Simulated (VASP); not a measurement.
# CrB2 (P6/mmm) in VASP: single point with PBEsol

Aim: the single point of CrB2 with PBEsol.

Program: VASP 6.6.1. These are calculated values, not measurements. Logs are shortened: lines on timing, memory, paths and dates and some standing lists are left out, and cuts for length are marked.

### 1 The cell of the first run

Symmetry: P6/mmm, No. 191, hexagonal system. Conventional cell: a = 2.970 Å, b = 2.970 Å, c = 3.070 Å, α = 90.00°, β = 90.00°, γ = 120.00°. Cr (site symmetry 6/mmm) has 12 B at 2.30 Å and 8 Cr at 2.97 to 3.07 Å within 3.1 Å. Within 2.4 Å of B (site symmetry -6m2) lie 3 B at 1.71 Å and 6 Cr at 2.30 Å.

### 2 Single point, PBEsol, collinear spin, ferromagnetic start

INCAR

```
SYSTEM = CrB2
ALGO = Normal
EDIFF = 1E-6
ENCUT = 520
GGA = PS
ISIF = 2
ISMEAR = -1
ISPIN = 2
LASPH = .TRUE.
LCHARG = .FALSE.
LMAXMIX = 4
LORBIT = 11
LREAL = .FALSE.
LWAVE = .FALSE.
MAGMOM = 2.5 2.5 2.5 0 0 0 0 0 0
NBANDS = 41
NELM = 150
PREC = Accurate
SIGMA = 0.1
```

KPOINTS

```
k-points
0
G
  15 15 5
  0 0 0
```

POSCAR

```
CrB2
1.0
    2.9700000000      0.0000000000      0.0000000000
   -1.4850000000      2.5720954490      0.0000000000
    0.0000000000      0.0000000000      9.2100000000
Cr B
3 6
Direct
    0.0000000000      0.0000000000      0.0000000000
    0.0000000000      0.0000000000      0.3333333330
    0.0000000000      0.0000000000      0.6666666670
    0.3333333330      0.6666666670      0.1666666670
    0.3333333330      0.6666666670      0.5000000000
    0.3333333330      0.6666666670      0.8333333330
    0.6666666670      0.3333333330      0.1666666670
    0.6666666670      0.3333333330      0.5000000000
    0.6666666670      0.3333333330      0.8333333330
```

Potentials or basis: VASP PAW PBE potentials, release 64 (Cr_pv, B).

Command:

```console
$ cat potpaw_PBE.64/Cr_pv/POTCAR potpaw_PBE.64/B/POTCAR > POTCAR
$ mpirun -np 1 vasp_std > vasp.out
```

OUTCAR:

```text
SYSTEM = CrB2
   EDIFF = 1E-6
   ENCUT = 520
   GGA = PS
   ISIF = 2
   ISMEAR = -1
   ISPIN = 2
   LASPH = .TRUE.
   LORBIT = 11
   LREAL = .FALSE.
   NELM = 150
   PREC = Accurate

 ion  position               nearest neighbor table
   1  0.000  0.000  0.000-   4 2.30   6 2.30   7 2.30   9 2.30   4 2.30   6 2.30   7 2.30   9 2.30
                             7 2.30   9 2.30   4 2.30   6 2.30   2 3.07   3 3.07
   2  0.000  0.000  0.333-   4 2.30   7 2.30   4 2.30   7 2.30   7 2.30   4 2.30   5 2.30   8 2.30
                             8 2.30   5 2.30   8 2.30   5 2.30   1 3.07   3 3.07
   3  0.000  0.000  0.667-   6 2.30   9 2.30   6 2.30   9 2.30   9 2.30   6 2.30   8 2.30   5 2.30
                             5 2.30   8 2.30   5 2.30   8 2.30   1 3.07   2 3.07
   4  0.333  0.667  0.167-   7 1.71   7 1.71   7 1.71   2 2.30   2 2.30   2 2.30   1 2.30   1 2.30
                             1 2.30
   5  0.333  0.667  0.500-   8 1.71   8 1.71   8 1.71   2 2.30   3 2.30   3 2.30   2 2.30   3 2.30
                             2 2.30
   6  0.333  0.667  0.833-   9 1.71   9 1.71   9 1.71   3 2.30   3 2.30   3 2.30   1 2.30   1 2.30
                             1 2.30
   7  0.667  0.333  0.167-   4 1.71   4 1.71   4 1.71   2 2.30   2 2.30   2 2.30   1 2.30   1 2.30
                             1 2.30
   8  0.667  0.333  0.500-   5 1.71   5 1.71   5 1.71   2 2.30   3 2.30   2 2.30   3 2.30   2 2.30
                             3 2.30
   9  0.667  0.333  0.833-   6 1.71   6 1.71   6 1.71   3 2.30   3 2.30   3 2.30   1 2.30   1 2.30
[... 8 lines left out ...]
 A1 = (   2.9700000000,   0.0000000000,   0.0000000000)
 A2 = (  -1.4850000000,   2.5720954490,   0.0000000000)
 A3 = (   0.0000000000,   0.0000000000,   9.2100000000)

Analysis of symmetry for initial positions (statically):
=====================================================================
 Subroutine PRICEL returns following result:

  LATTYP: Found a hexagonal cell.
 ALAT       =     2.9700000000
 C/A-ratio  =     1.0336700326
[... 12 lines left out ...]
 Subroutine GETGRP returns: Found 24 space group operations
 (whereof 24 operations were pure point group operations)
 out of a pool of 24 trial point group operations.

The static configuration has the point symmetry D_6h.

Analysis of symmetry for dynamics (positions and initial velocities):
=====================================================================
 Subroutine PRICEL returns following result:

  LATTYP: Found a hexagonal cell.
 ALAT       =     2.9700000000
 C/A-ratio  =     1.0336700326
[... 12 lines left out ...]
 Subroutine GETGRP returns: Found 24 space group operations
 (whereof 24 operations were pure point group operations)
 out of a pool of 24 trial point group operations.

The dynamic configuration has the point symmetry D_6h.

Analysis of structural, dynamic, and magnetic symmetry:
=====================================================================
 Subroutine PRICEL returns following result:

  LATTYP: Found a hexagonal cell.
 ALAT       =     2.9700000000
 C/A-ratio  =     1.0336700326
[... 12 lines left out ...]
 Subroutine GETGRP returns: Found 24 space group operations
 (whereof 24 operations were pure point group operations)
 out of a pool of 24 trial point group operations.

The overall configuration has the point symmetry D_6h.

 Subroutine INISYM returns: Found 24 space group operations
 (whereof 24 operations are pure point group operations),
 and found     3 'primitive' translations

----------------------------------------------------------------------------------------

                                     Primitive cell

  volume of cell :      23.4521

  direct lattice vectors                    reciprocal lattice vectors
     2.970000000  0.000000000  0.000000000     0.336700337  0.194394030  0.000000000
    -1.485000000  2.572095449  0.000000000     0.000000000  0.388788060  0.000000000
     0.000000000  0.000000000  3.069999997     0.000000000  0.000000000  0.325732899

  length of vectors
     2.970000000  2.970000000  3.069999997     0.388788060  0.388788060  0.325732899

  position of ions in fractional coordinates (direct lattice)
     0.000000000  0.000000000  0.000000000
     0.333333333  0.666666667  0.500000002
     0.666666667  0.333333333  0.500000002

  ion indices of the primitive-cell ions
   primitive index   ion index
                 1           1
                 2           4
                 3           7
[... 63 lines left out ...]
   PREC   = accura    normal or accurate (medium, high low for compatibility)
   ISTART =      0    job   : 0-new  1-cont  2-samecut
   ICHARG =      2    charge: 1-file 2-atom 10-const
   ISPIN  =      2    spin polarized calculation?
   LNONCOLLINEAR =      F non collinear calculations
   LSORBIT =      F    spin-orbit coupling
   LASPH  =      T    aspherical Exc in radial PAW
   ENCUT  =  520.0 eV  38.22 Ry    6.18 a.u.   5.52  5.52 17.12*2*pi/ulx,y,z
   NELM   =    150;   NELMIN=  2; NELMDL= -5     # of ELM steps
   EDIFF  = 0.1E-05   stopping-criterion for ELM
   LREAL  =      F    real-space projection
   EDIFFG = 0.1E-04   stopping-criterion for IOM
   NSW    =      0    number of steps for IOM
   IBRION =     -1    ionic relax: 0-MD 1-quasi-New 2-CG
   NFREE  =      0    steps in history (QN), initial steepest desc. (CG)
   ISIF   =      2    stress and relaxation
   ISYM   =      2    0-nonsym 1-usesym 2-fastsym
   POTIM  = 0.5000    time-step for ionic-motion
   TEBEG  =    0.0;   TEEND  =   0.0 temperature during run
   PSTRESS=    0.0 pullay stress
   NELECT =      54.0000    total number of electrons
   NUPDOWN=      -1.0000    fix difference up-down
   EMIN   =  10.00;   EMAX   =-10.00  energy-range for DOS
   EFERMI =   0.00;   METHOD = LEGACY
   ISMEAR =    -1;   SIGMA  =   0.10  broadening in eV -4-tet -1-fermi 0-gaus
   EFERMI_NEDOS =   21; number of points for ismear=-14 and -15
   IALGO  =     38    algorithm
   IMIX   =      4    mixing-type and parameters
     AMIX     =   0.40;   BMIX     =  1.00
     AMIX_MAG =   1.60;   BMIX_MAG =  1.00
  volume/ion in A,a.u.               =       7.82        52.75
  Fermi-wavevector in a.u.,A,eV,Ry     =   1.498897  2.832504 30.568090  2.246691
  Thomas-Fermi vector in A             =   2.610596
   LORBIT       =     11    0 simple, 1 ext, 2 COOP (PROOUT), +10 PAW based schemes
   GGA     = PS    functional components
   LHFCALC =     F    Hartree Fock is set to
   AEXX    =    0.0000 exact exchange contribution
   IVDW    =     0    specifies the selected vdW correction
   LEPSILON=     F    determine dielectric tensor
   LRPA    =     F    only Hartree local field effects (RPA)
 spin polarized calculation
  energy-cutoff  :      520.00
  volume of cell :       70.36
 maximum number of plane-waves:      1942
 NGX is ok and might be reduce to    24
   NGX = 11   NGY = 11   NGZ = 35

 number of electron      53.9999983 magnetization       3.2640683

 Free energy of the ion-electron system (eV)
  ---------------------------------------------------
  ext. energy  EPLUGINS =         0.00000000
  ---------------------------------------------------
  free energy    TOTEN  =       -76.29270312 eV

  energy without entropy =      -76.07702961  energy(sigma->0) =      -76.18486636

 E-fermi :  10.2535     XC(G=0): -13.3064

 val. band max:       10.2515231772   @ k =   0.4667   0.0667   0.4000
 cond. band min:      10.2536979558   @ k =   0.1333   0.0667   0.2000
 fundamental gap:      0.0021747786
 Fermi energy:        10.2534889863

 spin component 1

 k-point     1 :       0.0000    0.0000    0.0000
  band No.  band energies     occupation
      1     -33.6961      1.00000
      2     -33.6961      1.00000
      3     -33.6228      1.00000
      4     -33.4775      1.00000
      5     -33.4775      1.00000
      6     -33.4712      1.00000
[... 997 lines left out ...]
     38      15.0976      0.00000
     39      15.8920      0.00000

 [... further k-points ...]

 spin component 2

 k-point     1 :       0.0000    0.0000    0.0000
  band No.  band energies     occupation
      1     -32.4469      1.00000
      2     -32.4469      1.00000
      3     -32.4124      1.00000
      4     -32.4124      1.00000
      5     -32.4056      1.00000
      6     -32.4056      1.00000
[... 997 lines left out ...]
     38      15.3082      0.00000
     39      16.2796      0.00000

 [... further k-points ...]

 [bands above 39 left out]

------------------------ aborting loop because EDIFF is reached ----------------------------------------

  FORCE on cell =-STRESS in cart. coord.  units (eV):
  Direction    XX          YY          ZZ          XY          YZ          ZX
  --------------------------------------------------------------------------------------
  -------------------------------------------------------------------------------------
  Total       -3.9719655     -3.9719655     -6.7619633      0.0000000      0.0000000      0.0000000
  in kB      -90.4508988    -90.4508988   -153.9856437      0.0000000      0.0000000      0.0000000
  external PRESSURE =    -111.6291471 kB  Pullay stress =       0.0000000 kB

 VOLUME and BASIS-vectors are now :
 -----------------------------------------------------------------------------
  energy-cutoff  :      520.00
  volume of cell :       70.36
      direct lattice vectors                 reciprocal lattice vectors
     2.970000000  0.000000000  0.000000000     0.336700337  0.194394030  0.000000000
    -1.485000000  2.572095449  0.000000000     0.000000000  0.388788060  0.000000000
     0.000000000  0.000000000  9.210000000     0.000000000  0.000000000  0.108577633

 POSITION                                       TOTAL-FORCE (eV/Angst)
 -----------------------------------------------------------------------------------
      0.00000      0.00000      0.00000         0.000000      0.000000     -0.000000
      0.00000      0.00000      3.07000         0.000000      0.000000     -0.000000
      0.00000      0.00000      6.14000         0.000000      0.000000      0.000000
     -0.00000      1.71473      1.53500         0.000000      0.000000     -0.000000
     -0.00000      1.71473      4.60500         0.000000      0.000000     -0.000000
     -0.00000      1.71473      7.67500        -0.000000      0.000000     -0.000000
      1.48500      0.85737      1.53500        -0.000000     -0.000000     -0.000000
      1.48500      0.85737      4.60500        -0.000000     -0.000000     -0.000000
      1.48500      0.85737      7.67500         0.000000     -0.000000     -0.000000
 -----------------------------------------------------------------------------------
    total drift:                               -0.000000      0.000000     -0.000000

  FREE ENERGIE OF THE ION-ELECTRON SYSTEM (eV)
  ---------------------------------------------------
  free  energy   TOTEN  =       -76.2927031164 eV

  energy  without entropy=      -76.0770296122  energy(sigma->0) =      -76.18486636

 total charge

# of ion       s       p       d       tot
------------------------------------------
    1        0.272   6.348   4.362  10.983
    2        0.272   6.348   4.362  10.983
    3        0.272   6.348   4.362  10.983
    4        0.682   1.334   0.000   2.016
    5        0.682   1.334   0.000   2.016
    6        0.682   1.334   0.000   2.016
    7        0.682   1.334   0.000   2.016
    8        0.682   1.334   0.000   2.016
    9        0.682   1.334   0.000   2.016
--------------------------------------------------
tot          4.912  27.047  13.087  45.046

 magnetization (x)

# of ion       s       p       d       tot
------------------------------------------
    1        0.005   0.007   1.083   1.095
    2        0.005   0.007   1.083   1.095
    3        0.005   0.007   1.083   1.095
    4       -0.004  -0.012   0.000  -0.015
    5       -0.004  -0.012   0.000  -0.015
    6       -0.004  -0.012   0.000  -0.015
    7       -0.004  -0.012   0.000  -0.015
    8       -0.004  -0.012   0.000  -0.015
    9       -0.004  -0.012   0.000  -0.015
--------------------------------------------------
tot         -0.005  -0.048   3.248   3.194
```

It took 5.5 min on 1 thread of Intel Xeon Platinum 8488C (Sapphire Rapids), shared host; peak memory 0.44 GiB.

Results:

| Item | Value |
| --- | --- |
| Free energy | -76.2927 eV |
| Pressure | -11.2 GPa |
| Net moment | 3.26 μB per cell |
| Site moments | Cr +1.09; B -0.01 μB |
| Valence electrons inside the program's atomic spheres | Cr 10.98; B 2.02 |

Caveat: the stress differs along the axes, from -15 to -9 GPa; the PAW data sets were made with another functional, which shifts forces and pressure a little.
